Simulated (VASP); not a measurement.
# LiHPd (P4/mmm) in VASP: notebook

Runs on LiHPd. Level: r2SCAN+D4. Tasks: single point.

Everything below comes from runs of VASP 6.6.1. Logs are shortened: lines on timing, memory, paths and dates and some standing lists are left out, and cuts for length are marked.

## 1. The cell of the first run

Symmetry: P4/mmm, No. 123, tetragonal system. The conventional cell has a = 2.816 Å, b = 2.816 Å, c = 3.956 Å, α = 90.00°, β = 90.00°, γ = 90.00°. Li (site symmetry 4/mmm) has 2 H at 1.98 Å within 2.6 Å. H (site symmetry 4/mmm) has 2 Li at 1.98 Å and 4 Pd at 1.99 Å within 2.6 Å. Within 2.6 Å of Pd (site symmetry 4/mmm) lie 4 H at 1.99 Å.

## 2. Single point, r2SCAN+D4

Contents of POSCAR:

```
LiHPd
1.0
    2.8160431287      0.0000000000      0.0000000000
    0.0000000000      2.8160431287      0.0000000000
    0.0000000000      0.0000000000      3.9556934577
Li H Pd
1 1 1
Direct
    0.5000000000      0.5000000000      0.5000000000
    0.5000000000      0.5000000000      0.0000000000
    0.0000000000      0.0000000000      0.0000000000
```

Contents of INCAR.step1:

```
ALGO = Normal
EDIFF = 1E-4
ENCUT = 520
GGA = PE
ISMEAR = 1
LASPH = True
LCHARG = False
LREAL = False
LWAVE = True
NBANDS = 14
NELM = 60
PREC = Accurate
SIGMA = 0.05
```

Contents of INCAR.step2:

```
ALGO = Normal
EDIFF = 1E-7
ENCUT = 520
ISIF = 2
ISMEAR = 1
ISTART = 1
IVDW = 13
LASPH = True
LCHARG = False
LMIXTAU = True
LREAL = False
LWAVE = False
METAGGA = R2SCAN
NBANDS = 14
NELM = 60
PREC = Accurate
SIGMA = 0.05
VDW_A1 = 0.51559235
VDW_A2 = 5.77342911
VDW_S6 = 1.0
VDW_S8 = 0.6018749
```

Contents of KPOINTS:

```
k-points
0
Gamma
  8 8 6
```

Potentials or basis: VASP PAW PBE potentials, release 64 (Li_sv, H, Pd).

Command:

```console
$ cat potpaw_PBE.64/Li_sv/POTCAR potpaw_PBE.64/H/POTCAR potpaw_PBE.64/Pd/POTCAR > POTCAR
$ cp INCAR.step1 INCAR
$ mpirun -np 1 vasp_std > vasp.out
$ cp INCAR.step2 INCAR
$ mpirun -np 1 vasp_std > vasp.out
```

OUTCAR:

```text
EDIFF = 1E-7
   ENCUT = 520
   ISIF = 2
   ISMEAR = 1
   ISTART = 1
   IVDW = 13
   LASPH = True
   LREAL = False
   METAGGA = R2SCAN
   NELM = 60
   PREC = Accurate

 ion  position               nearest neighbor table
   1  0.500  0.500  0.500-   3 2.81   3 2.81   3 2.81   3 2.81   3 2.81   3 2.81   3 2.81   3 2.81

   2  0.500  0.500  0.000-   3 1.99   3 1.99   3 1.99   3 1.99
   3  0.000  0.000  0.000-   2 1.99   2 1.99   2 1.99   2 1.99   1 2.81   1 2.81   1 2.81   1 2.81
                             1 2.81   1 2.81   1 2.81   1 2.81

  LATTYP: Found a simple tetragonal cell.
 ALAT       =     2.8160431287
 C/A-ratio  =     1.4046991743

  Lattice vectors:

 A1 = (   2.8160431287,   0.0000000000,   0.0000000000)
 A2 = (   0.0000000000,   2.8160431287,   0.0000000000)
 A3 = (   0.0000000000,   0.0000000000,   3.9556934577)

Analysis of symmetry for initial positions (statically):
=====================================================================
 Subroutine PRICEL returns:
 Original cell was already a primitive cell.

 Routine SETGRP: Setting up the symmetry group for a
 simple tetragonal supercell.

 Subroutine GETGRP returns: Found 16 space group operations
 (whereof 16 operations were pure point group operations)
 out of a pool of 16 trial point group operations.

The static configuration has the point symmetry D_4h.

Analysis of symmetry for dynamics (positions and initial velocities):
=====================================================================
 Subroutine PRICEL returns:
 Original cell was already a primitive cell.

 Routine SETGRP: Setting up the symmetry group for a
 simple tetragonal supercell.

 Subroutine GETGRP returns: Found 16 space group operations
 (whereof 16 operations were pure point group operations)
 out of a pool of 16 trial point group operations.

The dynamic configuration has the point symmetry D_4h.

 Subroutine INISYM returns: Found 16 space group operations
 (whereof 16 operations are pure point group operations),
 and found     1 'primitive' translations

----------------------------------------------------------------------------------------

                                     Primitive cell

  volume of cell :      31.3690

  direct lattice vectors                    reciprocal lattice vectors
     2.816043129  0.000000000  0.000000000     0.355108198  0.000000000  0.000000000
[... 98 lines left out ...]
   PSTRESS=    0.0 pullay stress
   NELECT =      14.0000    total number of electrons
   NUPDOWN=      -1.0000    fix difference up-down
   EMIN   =  10.00;   EMAX   =-10.00  energy-range for DOS
   EFERMI =   0.00;   METHOD = LEGACY
   ISMEAR =     1;   SIGMA  =   0.05  broadening in eV -4-tet -1-fermi 0-gaus
   EFERMI_NEDOS =   21; number of points for ismear=-14 and -15
   IALGO  =     38    algorithm
   IMIX   =      4    mixing-type and parameters
     AMIX     =   0.40;   BMIX     =  1.00
     AMIX_MAG =   1.60;   BMIX_MAG =  1.00
  volume/ion in A,a.u.               =      10.46        70.56
  Fermi-wavevector in a.u.,A,eV,Ry     =   1.251076  2.364191 21.295726  1.565192
  Thomas-Fermi vector in A             =   2.385041
   LORBIT       =      0    0 simple, 1 ext, 2 COOP (PROOUT), +10 PAW based schemes
   METAGGA = R2SCAN    functional components
   LHFCALC =     F    Hartree Fock is set to
   AEXX    =    0.0000 exact exchange contribution
   IVDW    =    13    specifies the selected vdW correction
   LEPSILON=     F    determine dielectric tensor
   LRPA    =     F    only Hartree local field effects (RPA)
 non-spin polarized calculation
 Methfessel and Paxton  Order N= 1 SIGMA  =   0.05
  energy-cutoff  :      520.00
  volume of cell :       31.37
 maximum number of plane-waves:       888
 NGX is ok and might be reduce to    24
   NGX = 11   NGY = 11   NGZ = 15

 number of electron      14.0000000 magnetization

 Free energy of the ion-electron system (eV)
  ---------------------------------------------------
  ext. energy  EPLUGINS =         0.00000000
  ---------------------------------------------------
  free energy    TOTEN  =       -30.01222183 eV

  energy without entropy =      -30.01171573  energy(sigma->0) =      -30.01205313

 E-fermi :   5.9152     XC(G=0): -11.4268

 val. band max:        5.9103394784   @ k =   0.3750   0.3750   0.3333
 cond. band min:       5.9277735840   @ k =   0.1250   0.1250   0.3333
 fundamental gap:      0.0174341056
 Fermi energy:         5.9152488325

 k-point     1 :       0.0000    0.0000    0.0000
  band No.  band energies     occupation
      1     -41.7678      2.00000
      2      -3.5089      2.00000
      3       1.1584      2.00000
      4       1.5573      2.00000
      5       3.8246      2.00000
      6       3.8246      2.00000
      7       4.2903      2.00000
      8       7.5371      0.00000
      9      11.4700      0.00000
     10      16.6854      0.00000
     11      16.6854      0.00000
     12      20.9293      0.00000
     13      21.5054      0.00000
     14      25.5409      0.00000
[... 377 lines left out ...]
      1     -41.7498      2.00000
      2      -0.3386      2.00000
      3       1.6252      2.00000
      4       1.7468      2.00000
      5       2.5863      2.00000
      6       3.7012      2.00000
      7       3.8290      2.00000
      8       7.0331      0.00000
      9      12.4002      0.00000
     10      12.5980      0.00000
     11      15.4135      0.00000
     12      19.6759      0.00000
     13      20.6907      0.00000
     14      21.1864      0.00000

 [... further k-points ...]

------------------------ aborting loop because EDIFF is reached ----------------------------------------

  DFT-D4 for vdW energy calculation

  Edisp (eV):   -0.25374

  FORCE on cell =-STRESS in cart. coord.  units (eV):
  Direction    XX          YY          ZZ          XY          YZ          ZX
  --------------------------------------------------------------------------------------
  -------------------------------------------------------------------------------------
  Total      -1.04924    -1.04924    -0.74901     0.00000     0.00000     0.00000
  in kB     -53.59007   -53.59007   -38.25567     0.00000     0.00000     0.00000
  external pressure =      -48.48 kB  Pullay stress =        0.00 kB

 VOLUME and BASIS-vectors are now :
 -----------------------------------------------------------------------------
  energy-cutoff  :      520.00
  volume of cell :       31.37
      direct lattice vectors                 reciprocal lattice vectors
     2.816043129  0.000000000  0.000000000     0.355108198  0.000000000  0.000000000
     0.000000000  2.816043129  0.000000000     0.000000000  0.355108198  0.000000000
     0.000000000  0.000000000  3.955693458     0.000000000  0.000000000  0.252800175

 POSITION                                       TOTAL-FORCE (eV/Angst)
 -----------------------------------------------------------------------------------
      1.40802      1.40802      1.97785         0.000000      0.000000      0.000000
      1.40802      1.40802      0.00000         0.000000      0.000000      0.000000
      0.00000      0.00000      0.00000         0.000000      0.000000      0.000000
 -----------------------------------------------------------------------------------
    total drift:                                0.000000      0.000000      0.000000

  FREE ENERGIE OF THE ION-ELECTRON SYSTEM (eV)
  ---------------------------------------------------
  free  energy   TOTEN  =       -30.2659653888 eV

  energy  without entropy=      -30.2654592901  energy(sigma->0) =      -30.26579669
```

OSZICAR.step1:

```text
N       E                     dE             d eps       ncg     rms          rms(c)
DAV:   1     0.617364701293E+02    0.61736E+02   -0.65256E+03  1696   0.987E+02
DAV:   2    -0.816631469273E+01   -0.69903E+02   -0.64333E+02  2088   0.214E+02
DAV:   3    -0.122360817832E+02   -0.40698E+01   -0.40295E+01  2944   0.399E+01
DAV:   4    -0.122954745071E+02   -0.59393E-01   -0.59383E-01  1964   0.539E+00
DAV:   5    -0.122966518490E+02   -0.11773E-02   -0.11773E-02  2286   0.511E-01    0.721E+00
DAV:   6    -0.118416214268E+02    0.45503E+00   -0.38511E+00  1878   0.139E+01    0.331E+00
DAV:   7    -0.117383604831E+02    0.10326E+00   -0.42174E-01  1848   0.483E+00    0.168E+00
DAV:   8    -0.117246207523E+02    0.13740E-01   -0.16511E-02  2302   0.803E-01    0.355E-01
DAV:   9    -0.117239623282E+02    0.65842E-03   -0.37111E-03  1902   0.435E-01    0.156E-01
DAV:  10    -0.117239136777E+02    0.48650E-04   -0.17136E-04  2042   0.893E-02
   1 F= -.11723914E+02 E0= -.11723712E+02  d E =-.604974E-03
```

Run time: 2.8 min. Hardware: 1 thread of AMD EPYC 7R43 (Zen 3), shared host; peak memory 0.14 GiB.

What came out:

```yaml
Free_energy: -30.2660 eV
Band_gap_on_the_k_mesh: zero (bands 7 and 8 overlap by 5.93 eV)
Dispersion_energy_per_atom: -0.085 eV
```

Caveat: the cutoff is under 1.25 times the usual one of these potentials, so pressure, stress and relaxed cells hold a basis-set (Pulay) error; the PAW data sets were made with another functional, which shifts forces and pressure a little.

## 3. Single point, r2SCAN+D4

This run uses another cell than the first one, of 10.66 Å³/atom.

Contents of POSCAR:

```
LiHPd
1.0
    2.8339801927      0.0000000000      0.0000000000
    0.0000000000      2.8339801927      0.0000000000
    0.0000000000      0.0000000000      3.9808896368
Li H Pd
1 1 1
Direct
    0.5000000000      0.5000000000      0.5000000000
    0.5000000000      0.5000000000      0.0000000000
    0.0000000000      0.0000000000      0.0000000000
```

Contents of INCAR.step1:

```
  PREC = Accurate
  ENCUT = 520
  ISMEAR = 1
  SIGMA = 0.05
  LREAL = False
  LASPH = True
  NELM = 60
  NBANDS = 14
  GGA = PE
  ALGO = Normal
  EDIFF = 1E-4
  LWAVE = True
  LCHARG = False
```

Contents of INCAR.step2:

```
  PREC = Accurate
  ENCUT = 520
  EDIFF = 1E-7
  ISMEAR = 1
  SIGMA = 0.05
  LREAL = False
  LASPH = True
  NELM = 60
  ALGO = Normal
  ISIF = 2
  LWAVE = False
  LCHARG = False
  METAGGA = R2SCAN
  LMIXTAU = True
  IVDW = 13
  VDW_S6 = 1.0
  VDW_S8 = 0.6018749
  VDW_A1 = 0.51559235
  VDW_A2 = 5.77342911
  NBANDS = 14
  ISTART = 1
```

Contents of KPOINTS:

```
Automatic mesh
0
Gamma
  8 8 6
```

Potentials or basis: VASP PAW PBE potentials, release 64 (Li_sv, H, Pd).

Command:

```console
$ cat potpaw_PBE.64/Li_sv/POTCAR potpaw_PBE.64/H/POTCAR potpaw_PBE.64/Pd/POTCAR > POTCAR
$ cp INCAR.step1 INCAR
$ mpirun -np 1 vasp_std > vasp.out
$ cp INCAR.step2 INCAR
$ mpirun -np 1 vasp_std > vasp.out
```

OUTCAR:

```text
PREC = Accurate
   ENCUT = 520
   EDIFF = 1E-7
   ISMEAR = 1
   LREAL = False
   LASPH = True
   NELM = 60
   ISIF = 2
   METAGGA = R2SCAN
   IVDW = 13
   ISTART = 1

 ion  position               nearest neighbor table
   1  0.500  0.500  0.500-   3 2.82   3 2.82   3 2.82   3 2.82   3 2.82   3 2.82   3 2.82   3 2.82

   2  0.500  0.500  0.000-   3 2.00   3 2.00   3 2.00   3 2.00
   3  0.000  0.000  0.000-   2 2.00   2 2.00   2 2.00   2 2.00   1 2.82   1 2.82   1 2.82   1 2.82
                             1 2.82   1 2.82   1 2.82   1 2.82

  LATTYP: Found a simple tetragonal cell.
 ALAT       =     2.8339801927
[... 608 lines left out ...]
  FORCE on cell =-STRESS in cart. coord.  units (eV):
  Direction    XX          YY          ZZ          XY          YZ          ZX
  --------------------------------------------------------------------------------------
  -------------------------------------------------------------------------------------
  Total      -1.43098    -1.43098    -0.91116     0.00000     0.00000     0.00000
  in kB     -71.70861   -71.70861   -45.65975     0.00000     0.00000     0.00000
  external pressure =      -63.03 kB  Pullay stress =        0.00 kB

 VOLUME and BASIS-vectors are now :
 -----------------------------------------------------------------------------
  energy-cutoff  :      520.00
  volume of cell :       31.97
      direct lattice vectors                 reciprocal lattice vectors
     2.833980193  0.000000000  0.000000000     0.352860617  0.000000000  0.000000000
     0.000000000  2.833980193  0.000000000     0.000000000  0.352860617  0.000000000
     0.000000000  0.000000000  3.980889637     0.000000000  0.000000000  0.251200131

 POSITION                                       TOTAL-FORCE (eV/Angst)
 -----------------------------------------------------------------------------------
      1.41699      1.41699      1.99044         0.000000      0.000000      0.000000
      1.41699      1.41699      0.00000         0.000000      0.000000      0.000000
      0.00000      0.00000      0.00000         0.000000      0.000000      0.000000
 -----------------------------------------------------------------------------------
    total drift:                                0.000000      0.000000      0.000000

  FREE ENERGIE OF THE ION-ELECTRON SYSTEM (eV)
  ---------------------------------------------------
  free  energy   TOTEN  =       -30.2467321558 eV

  energy  without entropy=      -30.2463372882  energy(sigma->0) =      -30.24660053
```

OUTCAR.step1:

```text
PREC = Accurate
   ENCUT = 520
   ISMEAR = 1
   LREAL = False
   LASPH = True
[... 636 lines left out ...]
      1.41699      1.41699      1.99044         0.000000      0.000000      0.000000
      1.41699      1.41699      0.00000         0.000000      0.000000      0.000000
      0.00000      0.00000      0.00000         0.000000      0.000000      0.000000
 -----------------------------------------------------------------------------------
    total drift:                                0.000000      0.000000      0.000000

  FREE ENERGIE OF THE ION-ELECTRON SYSTEM (eV)
  ---------------------------------------------------
  free  energy   TOTEN  =       -11.7158123664 eV

  energy  without entropy=      -11.7152790527  energy(sigma->0) =      -11.71563460
```

It took 4.1 min on 1 thread of AMD EPYC 7R43 (Zen 3), shared host; peak memory 0.14 GiB.

Results:

```
Free energy                : -30.2467 eV
Band gap on the k mesh     : zero (bands 7 and 8 overlap by 5.81 eV)
Dispersion energy per atom : -0.083 eV
```

Levels at points of the mesh, in eV from the Fermi level:
| k point | band 5 | band 6 | band 7 | band 8 | band 9 | band 10 |
| --- | --- | --- | --- | --- | --- | --- |
| (0.00, 0.00, 0.00) | -2.07 | -2.07 | -1.61 | 1.63 | 5.47 | 10.67 |
| (0.50, 0.00, 0.00) | -3.60 | -2.91 | -1.89 | 1.06 | 6.86 | 7.88 |
| (0.50, 0.50, 0.00) | -2.68 | -0.61 | 1.82 | 1.82 | 4.39 | 6.27 |
| (0.00, 0.00, 0.50) | -2.28 | -2.19 | -2.19 | -1.61 | 10.22 | 13.28 |
| (0.50, 0.00, 0.50) | -2.89 | -2.05 | -1.97 | 0.08 | 3.18 | 7.01 |
| (0.50, 0.50, 0.50) | -1.94 | -0.60 | 4.20 | 4.45 | 4.45 | 5.88 |

Caveat: the cutoff is under 1.25 times the usual one of these potentials, so pressure, stress and relaxed cells hold a basis-set (Pulay) error; the PAW data sets were made with another functional, which shifts forces and pressure a little.
